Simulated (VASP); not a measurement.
# CdPbS2 (P4/mmm) in VASP: a series of runs, part 4 of 4

VASP 6.6.1. Earlier steps stand in the parts before.

### 5 Single point, PBEsol (strained)

The input, INCAR:

```
SYSTEM = CdPbS2
  PREC = Accurate
  ENCUT = 520
  EDIFF = 1E-7
  ISMEAR = 0
  SIGMA = 0.1
  LREAL = .FALSE.
  LASPH = .TRUE.
  NELM = 80
  ALGO = Normal
  ISIF = 2
  LWAVE = .FALSE.
  LCHARG = .FALSE.
  GGA = PS
  NBANDS = 27
```

The input, KPOINTS:

```
regular mesh
0
G
  10 10 8
  0 0 0
```

The input, POSCAR:

```
CdPbS2
1.0
    4.2340498504      0.0000000000      0.0000000000
    0.0000000000      4.2340498504      0.0000000000
    0.0000000000      0.0000000000      5.8223561381
Cd Pb S
1 1 2
Direct
    0.0000000000      0.0000000000      0.0000000000
    0.5000000000      0.5000000000      0.5000000000
    0.0000000000      0.0000000000      0.5000000000
    0.5000000000      0.5000000000      0.0000000000
```

Launch:

```
cat potpaw_PBE.64/Cd/POTCAR potpaw_PBE.64/Pb_d/POTCAR potpaw_PBE.64/S/POTCAR > POTCAR
mpirun -np 1 vasp_std > vasp.out
```

Run time: 88 s. Hardware: 1 thread of Intel Xeon 6975P-C (Granite Rapids), shared host; peak memory 0.42 GiB.

It converged, with:

- Free energy: -15.5209 eV
- Pressure: -6.6 GPa
- Band gap on the k mesh: zero (bands 19 and 20 overlap by 1.45 eV)

Stress tensor (GPa, compression positive):
```
-7.04  0.00  0.00
 0.00 -7.04  0.00
 0.00  0.00 -5.77
```

Levels at points of the mesh, in eV from the Fermi level:
| k point | band 15 | band 16 | band 17 | band 18 | band 19 | band 20 | band 21 | band 22 | band 23 | band 24 |
| --- | --- | --- | --- | --- | --- | --- | --- | --- | --- | --- |
| (0.00, 0.00, 0.00) | -2.71 | -2.71 | -1.56 | -1.33 | -1.33 | -0.90 | 4.61 | 5.73 | 5.73 | 6.21 |
| (0.50, 0.00, 0.00) | -3.22 | -2.62 | -1.41 | -1.08 | -0.32 | 1.50 | 2.86 | 2.87 | 3.69 | 5.07 |
| (0.50, 0.50, 0.00) | -4.36 | -3.05 | -2.39 | -2.36 | -2.36 | -0.76 | 4.80 | 4.80 | 5.88 | 5.88 |
| (0.00, 0.00, 0.50) | -2.32 | -2.32 | -1.72 | -1.72 | -0.75 | 1.31 | 3.02 | 4.89 | 5.18 | 5.18 |
| (0.50, 0.00, 0.50) | -1.31 | -1.27 | -0.92 | -0.85 | 0.55 | 1.01 | 1.58 | 2.33 | 3.72 | 4.07 |
| (0.50, 0.50, 0.50) | -3.84 | -3.20 | -3.04 | -3.04 | -0.36 | 1.92 | 2.77 | 5.08 | 5.08 | 5.26 |

Caveat: the cell differs from its parent crystal (strained); the cell stands under tension; the PAW data sets were made with another functional, which shifts forces and pressure a little; spin-orbit coupling is left out, which moves the levels of the heavy elements.

### 6 Single point, PBEsol (strained)

The input, INCAR:

```
SYSTEM = CdPbS2
ALGO = Normal
EDIFF = 1E-7
ENCUT = 520
GGA = PS
ISIF = 2
ISMEAR = 0
LASPH = .True.
LCHARG = .False.
LREAL = .False.
LWAVE = .False.
NBANDS = 27
NELM = 80
PREC = Accurate
SIGMA = 0.1
```

The input, KPOINTS:

```
k-points
0
Gamma
  10 10 8
  0 0 0
```

The input, POSCAR:

```
CdPbS2
1.0
    4.2249256248      0.0000000000      0.0000000000
    0.0000000000      4.2249256248      0.0000000000
    0.0000000000      0.0000000000      6.1571001859
Cd Pb S
1 1 2
Direct
    0.0000000000      0.0000000000      0.0000000000
    0.5000000000      0.5000000000      0.5000000000
    0.0000000000      0.0000000000      0.5000000000
    0.5000000000      0.5000000000      0.0000000000
```

Potentials or basis: VASP PAW PBE potentials, release 64 (Cd, Pb_d, S).

Launch:

```
cat potpaw_PBE.64/Cd/POTCAR potpaw_PBE.64/Pb_d/POTCAR potpaw_PBE.64/S/POTCAR > POTCAR
mpirun -np 1 vasp_std > vasp.out
```

OUTCAR:

```text
SYSTEM = CdPbS2
   EDIFF = 1E-7
   ENCUT = 520
   GGA = PS
   ISIF = 2
   ISMEAR = 0
   LASPH = .True.
   LREAL = .False.
   NELM = 80
   PREC = Accurate

 ion  position               nearest neighbor table
   1  0.000  0.000  0.000-   4 2.99   4 2.99   4 2.99   4 2.99   3 3.08   3 3.08
   2  0.500  0.500  0.500-   3 2.99   3 2.99   3 2.99   3 2.99   4 3.08   4 3.08
   3  0.000  0.000  0.500-   2 2.99   2 2.99   2 2.99   2 2.99   1 3.08   1 3.08
   4  0.500  0.500  0.000-   1 2.99   1 2.99   1 2.99   1 2.99   2 3.08   2 3.08

  LATTYP: Found a simple tetragonal cell.
[... 914 lines left out ...]

 [... further k-points ...]
[... 5 lines left out ...]
  --------------------------------------------------------------------------------------
  -------------------------------------------------------------------------------------
  Total       -5.3433542     -5.3433542     -5.9840846      0.0000000      0.0000000     -0.0000000
  in kB      -77.8951084    -77.8951084    -87.2356394      0.0000000      0.0000000     -0.0000000
  external PRESSURE =     -81.0086187 kB  Pullay stress =       0.0000000 kB

 VOLUME and BASIS-vectors are now :
 -----------------------------------------------------------------------------
  energy-cutoff  :      520.00
  volume of cell :      109.90
      direct lattice vectors                 reciprocal lattice vectors
     4.224925625  0.000000000  0.000000000     0.236690557  0.000000000  0.000000000
     0.000000000  4.224925625  0.000000000     0.000000000  0.236690557  0.000000000
     0.000000000  0.000000000  6.157100186     0.000000000  0.000000000  0.162414119

 POSITION                                       TOTAL-FORCE (eV/Angst)
 -----------------------------------------------------------------------------------
      0.00000      0.00000      0.00000         0.000000      0.000000      0.000000
      2.11246      2.11246      3.07855         0.000000      0.000000      0.000000
      0.00000      0.00000      3.07855         0.000000      0.000000      0.000000
      2.11246      2.11246      0.00000         0.000000      0.000000      0.000000
 -----------------------------------------------------------------------------------
    total drift:                                0.000000      0.000000     -0.000000

  FREE ENERGIE OF THE ION-ELECTRON SYSTEM (eV)
  ---------------------------------------------------
  free  energy   TOTEN  =       -15.2635421856 eV

  energy  without entropy=      -15.2604112238  energy(sigma->0) =      -15.26197670
```

OSZICAR:

```text
N       E                     dE             d eps       ncg     rms          rms(c)
DAV:   1     0.337486267696E+03    0.33749E+03   -0.18137E+04  5686   0.140E+03
DAV:   2     0.154381335951E+02   -0.32205E+03   -0.30929E+03  5892   0.364E+02
DAV:   3    -0.151979177269E+02   -0.30636E+02   -0.29828E+02  7197   0.116E+02
DAV:   4    -0.163747495496E+02   -0.11768E+01   -0.11724E+01  6498   0.230E+01
DAV:   5    -0.164138876122E+02   -0.39138E-01   -0.39129E-01  7541   0.458E+00    0.565E+00
DAV:   6    -0.152877853675E+02    0.11261E+01   -0.24473E+00  7676   0.114E+01    0.488E+00
DAV:   7    -0.152723799223E+02    0.15405E-01   -0.31035E-01  6234   0.307E+00    0.256E+00
DAV:   8    -0.152639728399E+02    0.84071E-02   -0.30767E-02  6575   0.141E+00    0.309E-01
DAV:   9    -0.152633054367E+02    0.66740E-03   -0.40911E-03  7260   0.450E-01    0.141E-01
DAV:  10    -0.152634750576E+02   -0.16962E-03   -0.66421E-04  6350   0.178E-01    0.712E-02
DAV:  11    -0.152635456952E+02   -0.70638E-04   -0.12306E-04  6776   0.662E-02    0.134E-02
DAV:  12    -0.152635426143E+02    0.30810E-05   -0.93776E-06  7092   0.276E-02    0.762E-03
DAV:  13    -0.152635422303E+02    0.38397E-06   -0.35877E-06  7628   0.155E-02    0.202E-03
DAV:  14    -0.152635421856E+02    0.44669E-07   -0.43645E-07  5999   0.579E-03
   1 F= -.15263542E+02 E0= -.15261977E+02  d E =-.313096E-02
```

stdout:

```text
POSCAR found type information on POSCAR CdPbS
 POSCAR found :  3 types and       4 ions
 scaLAPACK will be used
 -----------------------------------------------------------------------------
|                                                                             |
|                                                                             |
|     You enforced a specific xc type in the INCAR file but a different       |
|     I HOPE YOU KNOW WHAT YOU ARE DOING!                                     |
|                                                                             |
 -----------------------------------------------------------------------------

 LDA part: xc-table for (Slater+PW92), standard interpolation
 POSCAR, INCAR and KPOINTS ok, starting setup
 FFT: planning ... GRIDC
 FFT: planning ... GRID_SOFT
 FFT: planning ... GRID
 WAVECAR not read
 entering main loop
```

Run time: 94 s. Hardware: 1 thread of Intel Xeon 6975P-C (Granite Rapids), shared host; peak memory 0.44 GiB.

What came out:

```yaml
Free_energy: -15.2635 eV
Pressure: -8.1 GPa
Band_gap_on_the_k_mesh: zero (bands 19 and 20 overlap by 1.30 eV)
```

Stress tensor (GPa, compression positive):
```
-7.79  0.00  0.00
 0.00 -7.79  0.00
 0.00  0.00 -8.72
```

Caveat: the cell differs from its parent crystal (strained); the cell stands under tension; the PAW data sets were made with another functional, which shifts forces and pressure a little; spin-orbit coupling is left out, which moves the levels of the heavy elements.

### 7 The runs side by side

```csv
cell,gap on the mesh (eV),pressure (GPa)
"a = 3.958, b = 3.958, c = 5.692 Å, 4 atoms",none,1.6
"a = 3.915, b = 3.915, c = 6.066 Å, 4 atoms",none,0.0
"a = 4.142, b = 4.142, c = 5.953 Å, 4 atoms",none,-5.9
"a = 4.234, b = 4.234, c = 5.822 Å, 4 atoms",none,-6.6
"a = 4.225, b = 4.225, c = 6.157 Å, 4 atoms",none,-8.1
```

Alike in all rows: task single point; level PBEsol; potentials or basis VASP PAW PBE potentials, release 64 (Cd, Pb_d, S); no spin polarisation; k mesh 10 × 10 × 8; cutoff (eV) 520; smearing gaussian 0.1 eV.

Caveats: the PAW data sets were made with another functional, which shifts forces and pressure a little; spin-orbit coupling is left out, which moves the levels of the heavy elements; the cell stands under tension (at least some runs); the stress differs along the axes, from -6 to 3 GPa (at least some runs).

Absolute energies hang on the potentials; compare differences alone.
